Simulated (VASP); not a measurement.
# TiCuSn in VASP: single point with PBEsol

Aim: the single point of TiCuSn with PBEsol.

All numbers are computed with VASP 6.6.1; they aren't measurements. Logs are shortened: lines on timing, memory, paths and dates and some standing lists are left out, and cuts for length are marked.

### Step 1. The cell of the first run

The cell holds a slab with vacuum, 12 atoms: a = 4.389 Å, b = 4.389 Å, c = 25.541 Å, α = 90.00°, β = 90.00°, γ = 120.00°.

### Step 2. Single point, PBEsol

File INCAR:

```
SYSTEM = TiCuSn
PREC = Accurate ; ENCUT = 520
EDIFF = 1E-6 ; ISMEAR = -1
SIGMA = 0.05 ; LREAL = .FALSE.
LASPH = .TRUE. ; NELM = 120
ALGO = Normal ; ISIF = 2
LWAVE = .FALSE. ; LCHARG = .FALSE.
LDIPOL = .TRUE. ; IDIPOL = 3
DIPOL = 0.5 0.5 0.493 ; GGA = PS
NBANDS = 86 ; ISYM = 0
GGA_COMPAT = .FALSE. ; NELMDL = -8
```

File KPOINTS:

```
Automatic mesh
0
G
  5 5 1
  0 0 0
```

File POSCAR:

```
TiCuSn
1.0
    4.3890274436      0.0000000000      0.0000000000
   -2.1945137218      3.8010092641      0.0000000000
    0.0000000000      0.0000000000     25.5406847698
Sn Cu Ti
4 4 4
Direct
    0.6666666700      0.3333333400      0.2936491354
    0.3333333300      0.6666666600      0.4112229498
    0.6666666700      0.3333333400      0.5287967641
    0.3333333300      0.6666666600      0.6463705785
    0.3333333300      0.6666666600      0.3021804089
    0.6666666700      0.3333333400      0.4197542233
    0.3333333300      0.6666666600      0.5373280377
    0.6666666700      0.3333333400      0.6549018520
    0.0000000000      0.0000000000      0.3536294215
    0.0000000000      0.0000000000      0.4712032359
    0.0000000000      0.0000000000      0.5887770502
    0.0000000000      0.0000000000      0.7063508646
```

Potentials or basis: VASP PAW PBE potentials, release 64 (Sn_d, Cu, Ti_sv).

Started as:

```console
cat potpaw_PBE.64/Sn_d/POTCAR potpaw_PBE.64/Cu/POTCAR potpaw_PBE.64/Ti_sv/POTCAR > POTCAR
mpirun -np 1 vasp_std > vasp.out
```

OUTCAR:

```text
SYSTEM = TiCuSn
   PREC = Accurate
   ENCUT = 520
   EDIFF = 1E-6
   ISMEAR = -1
   LREAL = .FALSE.
   LASPH = .TRUE.
   NELM = 120
   ISIF = 2
   GGA = PS
   ISYM = 0
   NELMDL = -8

 ion  position               nearest neighbor table
   1  0.667  0.333  0.294-   5 2.54   5 2.54   5 2.54   9 2.96   9 2.96   9 2.96   6 3.22
   2  0.333  0.667  0.411-   6 2.54   6 2.54   6 2.54   5 2.79   9 2.93   9 2.93   9 2.93  10 2.96
                            10 2.96  10 2.96   7 3.22
   3  0.667  0.333  0.529-   7 2.54   7 2.54   7 2.54   6 2.79  10 2.93  10 2.93  10 2.93  11 2.96
                            11 2.96  11 2.96   8 3.22
   4  0.333  0.667  0.646-   8 2.54   8 2.54   8 2.54   7 2.79  11 2.93  11 2.93  11 2.93  12 2.96
                            12 2.96  12 2.96
   5  0.333  0.667  0.302-   1 2.54   1 2.54   1 2.54   2 2.79   9 2.85   9 2.85   9 2.85
   6  0.667  0.333  0.420-   2 2.54   2 2.54   2 2.54   3 2.79  10 2.85  10 2.85  10 2.85   1 3.22

   7  0.333  0.667  0.537-   3 2.54   3 2.54   3 2.54   4 2.79  11 2.85  11 2.85  11 2.85   2 3.22

   8  0.667  0.333  0.655-   4 2.54   4 2.54   4 2.54  12 2.85  12 2.85  12 2.85   3 3.22
   9  0.000  0.000  0.354-   5 2.85   5 2.85   5 2.85   2 2.93   2 2.93   2 2.93   1 2.96   1 2.96
                             1 2.96
  10  0.000  0.000  0.471-   6 2.85   6 2.85   6 2.85   3 2.93   3 2.93   3 2.93   2 2.96   2 2.96
                             2 2.96
  11  0.000  0.000  0.589-   7 2.85   7 2.85   7 2.85   4 2.93   4 2.93   4 2.93   3 2.96   3 2.96
                             3 2.96
  12  0.000  0.000  0.706-   8 2.85   8 2.85   8 2.85   4 2.96   4 2.96   4 2.96

IMPORTANT INFORMATION: All symmetrisations will be switched off!
NOSYMM: (Re-)initialisation of all symmetry stuff for point group C_1.

----------------------------------------------------------------------------------------

                                     Primitive cell

  volume of cell :     426.0884

  direct lattice vectors                    reciprocal lattice vectors
     4.389027444  0.000000000  0.000000000     0.227840908  0.131544010  0.000000000
    -2.194513722  3.801009264  0.000000000     0.000000000  0.263088020  0.000000000
     0.000000000  0.000000000 25.540684770     0.000000000  0.000000000  0.039153218

  length of vectors
     4.389027444  4.389027444 25.540684770     0.263088020  0.263088020  0.039153218

  position of ions in fractional coordinates (direct lattice)
     0.666666670  0.333333340  0.293649135
     0.333333330  0.666666660  0.411222950
     0.666666670  0.333333340  0.528796764
     0.333333330  0.666666660  0.646370578
     0.333333330  0.666666660  0.302180409
     0.666666670  0.333333340  0.419754223
     0.333333330  0.666666660  0.537328038
     0.666666670  0.333333340  0.654901852
     0.000000000  0.000000000  0.353629422
     0.000000000  0.000000000  0.471203236
     0.000000000  0.000000000  0.588777050
     0.000000000  0.000000000  0.706350865

  ion indices of the primitive-cell ions
   primitive index   ion index
                 1           1
                 2           2
                 3           3
                 4           4
                 5           5
                 6           6
                 7           7
                 8           8
                 9           9
                10          10
                11          11
                12          12

----------------------------------------------------------------------------------------

 KPOINTS: Automatic mesh

Automatic generation of k-mesh.
 Grid dimensions read from file:
 generate k-points for:    5    5    1

 Generating k-lattice:

  Cartesian coordinates                     Fractional coordinates (reciprocal lattice)
     0.045568182  0.026308802  0.000000000     0.200000000  0.000000000  0.000000000
     0.000000000  0.052617604  0.000000000     0.000000000  0.200000000  0.000000000
     0.000000000  0.000000000  0.039153218     0.000000000  0.000000000  1.000000000

  Length of vectors
     0.052617604  0.052617604  0.039153218

  Shift w.r.t. Gamma in fractional coordinates (k-lattice)
     0.000000000  0.000000000  0.000000000

 Subroutine IBZKPT returns following result:
 ===========================================

 Found     13 irreducible k-points:

 Following reciprocal coordinates:
            Coordinates               Weight
  0.000000  0.000000  0.000000      1.000000
  0.200000 -0.000000  0.000000      2.000000
  0.000000  0.200000  0.000000      2.000000
 -0.200000  0.200000  0.000000      2.000000
  0.400000 -0.000000  0.000000      2.000000
  0.000000  0.400000  0.000000      2.000000
 -0.400000  0.400000  0.000000      2.000000
  0.200000  0.200000  0.000000      2.000000
 -0.200000  0.400000  0.000000      2.000000
 -0.400000  0.200000  0.000000      2.000000
  0.400000  0.200000  0.000000      2.000000
 -0.200000 -0.400000  0.000000      2.000000
  0.400000  0.400000  0.000000      2.000000
   k-points           NKPTS =     13   k-points in BZ     NKDIM =     13   number of bands    NBANDS=     86
   number of dos      NEDOS =    301   number of ions     NIONS =     12
   total plane-waves  NPLWV = 248832
   dimension x,y,z NGX =    36 NGY =   36 NGZ =  192
   dimension x,y,z NGXF=    72 NGYF=   72 NGZF=  384
   ions per type =               4   4   4
   NGX,Y,Z   is equivalent  to a cutoff of  13.64, 13.64, 12.50 a.u.
   NGXF,Y,Z  is equivalent  to a cutoff of  27.27, 27.27, 24.99 a.u.
 SYSTEM =  TiCuSn
   PREC   = accura    normal or accurate (medium, high low for compatibility)
   ISTART =      0    job   : 0-new  1-cont  2-samecut
   ICHARG =      2    charge: 1-file 2-atom 10-const
   ISPIN  =      1    spin polarized calculation?
   LNONCOLLINEAR =      F non collinear calculations
   LSORBIT =      F    spin-orbit coupling
   LASPH  =      T    aspherical Exc in radial PAW
   ENCUT  =  520.0 eV  38.22 Ry    6.18 a.u.   8.16  8.16 47.49*2*pi/ulx,y,z
   NELM   =    120;   NELMIN=  2; NELMDL= -8     # of ELM steps
   EDIFF  = 0.1E-05   stopping-criterion for ELM
   LREAL  =      F    real-space projection
   EDIFFG = 0.1E-04   stopping-criterion for IOM
   NSW    =      0    number of steps for IOM
   IBRION =     -1    ionic relax: 0-MD 1-quasi-New 2-CG
   NFREE  =      0    steps in history (QN), initial steepest desc. (CG)
   ISIF   =      2    stress and relaxation
   ISYM   =      0    0-nonsym 1-usesym 2-fastsym
   POTIM  = 0.5000    time-step for ionic-motion
   TEBEG  =    0.0;   TEEND  =   0.0 temperature during run
   PSTRESS=    0.0 pullay stress
   NELECT =     148.0000    total number of electrons
   NUPDOWN=      -1.0000    fix difference up-down
   EMIN   =  10.00;   EMAX   =-10.00  energy-range for DOS
   EFERMI =   0.00;   METHOD = LEGACY
   ISMEAR =    -1;   SIGMA  =   0.05  broadening in eV -4-tet -1-fermi 0-gaus
   EFERMI_NEDOS =   21; number of points for ismear=-14 and -15
   IALGO  =     38    algorithm
   IMIX   =      4    mixing-type and parameters
     AMIX     =   0.40;   BMIX     =  1.00
     AMIX_MAG =   1.60;   BMIX_MAG =  1.00
  volume/ion in A,a.u.               =      35.51       239.62
  Fermi-wavevector in a.u.,A,eV,Ry     =   1.150788  2.174675 18.018386  1.324314
  Thomas-Fermi vector in A             =   2.287450
   LORBIT       =      0    0 simple, 1 ext, 2 COOP (PROOUT), +10 PAW based schemes
   GGA     = PS    functional components
   LHFCALC =     F    Hartree Fock is set to
   AEXX    =    0.0000 exact exchange contribution
   IVDW    =     0    specifies the selected vdW correction
   LEPSILON=     F    determine dielectric tensor
   LRPA    =     F    only Hartree local field effects (RPA)
 non-spin polarized calculation
  energy-cutoff  :      520.00
  volume of cell :      426.09
 maximum number of plane-waves:     11525
 NGX is ok and might be reduce to    36
   NGX = 17   NGY = 17   NGZ = 95

 dipolmoment           0.000000      0.000000      0.082804 electrons x Angstroem

 number of electron     147.9999959 magnetization

 dipolmoment           0.000000      0.000000     -0.127551 electrons x Angstroem

 Free energy of the ion-electron system (eV)
  ---------------------------------------------------
  ext. energy  EPLUGINS =         0.00000000
  ---------------------------------------------------
  free energy    TOTEN  =       -67.27789224 eV

  energy without entropy =      -67.20898821  energy(sigma->0) =      -67.24344022

 E-fermi :   2.5289     XC(G=0):  -6.4561

 val. band max:        2.4976060644   @ k =  -0.2000   0.2000   0.0000
 cond. band min:       2.5604299199   @ k =   0.0000   0.0000   0.0000
 fundamental gap:      0.0628238555
 Fermi energy:         2.5289063422

 k-point     1 :       0.0000    0.0000    0.0000
  band No.  band energies     occupation
      1     -54.7775      2.00000
      2     -54.5093      2.00000
      3     -54.4994      2.00000
      4     -54.4866      2.00000
      5     -31.2057      2.00000
      6     -31.1160      2.00000
[... 78 lines left out ...]
     85       4.4779      0.00000
     86       4.9283      0.00000

 k-point     2 :       0.2000   -0.0000    0.0000
  band No.  band energies     occupation
      1     -54.7774      2.00000
      2     -54.5092      2.00000
      3     -54.4993      2.00000
      4     -54.4865      2.00000
      5     -31.2054      2.00000
      6     -31.1179      2.00000
[... 968 lines left out ...]
     85       3.7368      0.00000
     86       3.7922      0.00000

 k-point    13 :       0.4000    0.4000    0.0000
  band No.  band energies     occupation
      1     -54.7772      2.00000
      2     -54.5089      2.00000
      3     -54.4991      2.00000
      4     -54.4863      2.00000
      5     -31.2048      2.00000
      6     -31.1209      2.00000
[... 78 lines left out ...]
     85       3.7368      0.00000
     86       3.7922      0.00000

------------------------ aborting loop because EDIFF is reached ----------------------------------------

 vacuum level on the upper side and lower side of the slab       (xc-potential included)        -0.851         0.546

  FORCE on cell =-STRESS in cart. coord.  units (eV):
  Direction    XX          YY          ZZ          XY          YZ          ZX
  --------------------------------------------------------------------------------------
  -------------------------------------------------------------------------------------
  Total       -6.0314536     -6.0315415     -6.4008133     -0.0000694     -0.0000031      0.0000040
  in kB      -22.6794653    -22.6797959    -24.0683314     -0.0002610     -0.0000116      0.0000150
  external PRESSURE =     -23.1425309 kB  Pullay stress =       0.0000000 kB

 VOLUME and BASIS-vectors are now :
 -----------------------------------------------------------------------------
  energy-cutoff  :      520.00
  volume of cell :      426.09
      direct lattice vectors                 reciprocal lattice vectors
     4.389027444  0.000000000  0.000000000     0.227840908  0.131544010  0.000000000
    -2.194513722  3.801009264  0.000000000     0.000000000  0.263088020  0.000000000
     0.000000000  0.000000000 25.540684770     0.000000000  0.000000000  0.039153218

 POSITION                                       TOTAL-FORCE (eV/Angst)
 -----------------------------------------------------------------------------------
      2.19451      1.26700      7.50000        -0.000000      0.000000      0.470713
      0.00000      2.53401     10.50292         0.000000      0.000001      0.012224
      2.19451      1.26700     13.50583         0.000000     -0.000001     -0.028869
      0.00000      2.53401     16.50875        -0.000000     -0.000001      0.770903
      0.00000      2.53401      7.71789        -0.000000      0.000000      0.610413
      2.19451      1.26700     10.72081        -0.000000     -0.000000     -0.212563
      0.00000      2.53401     13.72373        -0.000001      0.000001     -0.008739
      2.19451      1.26700     16.72664         0.000000     -0.000001      0.528297
      0.00000      0.00000      9.03194        -0.000000      0.000001     -0.690345
      0.00000      0.00000     12.03485         0.000001     -0.000001      0.064211
      0.00000      0.00000     15.03777         0.000000      0.000001      0.208346
      0.00000      0.00000     18.04068        -0.000000      0.000000     -1.724591
 -----------------------------------------------------------------------------------
    total drift:                               -0.000002     -0.000003     -0.001629

  FREE ENERGIE OF THE ION-ELECTRON SYSTEM (eV)
  ---------------------------------------------------
  free  energy   TOTEN  =       -67.2778922378 eV

  energy  without entropy=      -67.2089882100  energy(sigma->0) =      -67.24344022

 vacuum level on the upper side and lower side of the slab         5.361         6.792
```

Run time: 44 min. Hardware: 1 thread of Intel Xeon 8259CL, shared host; peak memory 0.74 GiB.

Results:

```
Free energy            : -67.2779 eV
Largest force          : 1.725 eV/Å
Band gap on the k mesh : zero (bands 74 and 75 overlap by 0.04 eV)
```

Forces in eV/Å, atoms in the order of the input:
```
Sn   0.000  0.000  0.471
Sn   0.000  0.000  0.012
Sn   0.000  0.000 -0.029
Sn   0.000  0.000  0.771
Cu   0.000  0.000  0.610
Cu   0.000  0.000 -0.213
Cu   0.000  0.000 -0.009
Cu   0.000  0.000  0.528
Ti   0.000  0.000 -0.690
Ti   0.000  0.000  0.064
Ti   0.000  0.000  0.208
Ti   0.000  0.000 -1.725
```

Levels at points of the mesh, in eV from the Fermi level:
| k point | band 70 | band 71 | band 72 | band 73 | band 74 | band 75 | band 76 | band 77 | band 78 | band 79 |
| --- | --- | --- | --- | --- | --- | --- | --- | --- | --- | --- |
| (0.00, 0.00, 0.00) | -0.37 | -0.27 | -0.27 | 0.03 | 0.09 | 0.09 | 0.33 | 0.33 | 0.64 | 0.64 |

Caveat: the PAW data sets were made with another functional, which shifts forces and pressure a little; spin-orbit coupling is left out, which moves the levels of the heavy elements.

The gap in the log of VASP goes by the Fermi energy; the results here count the filled bands.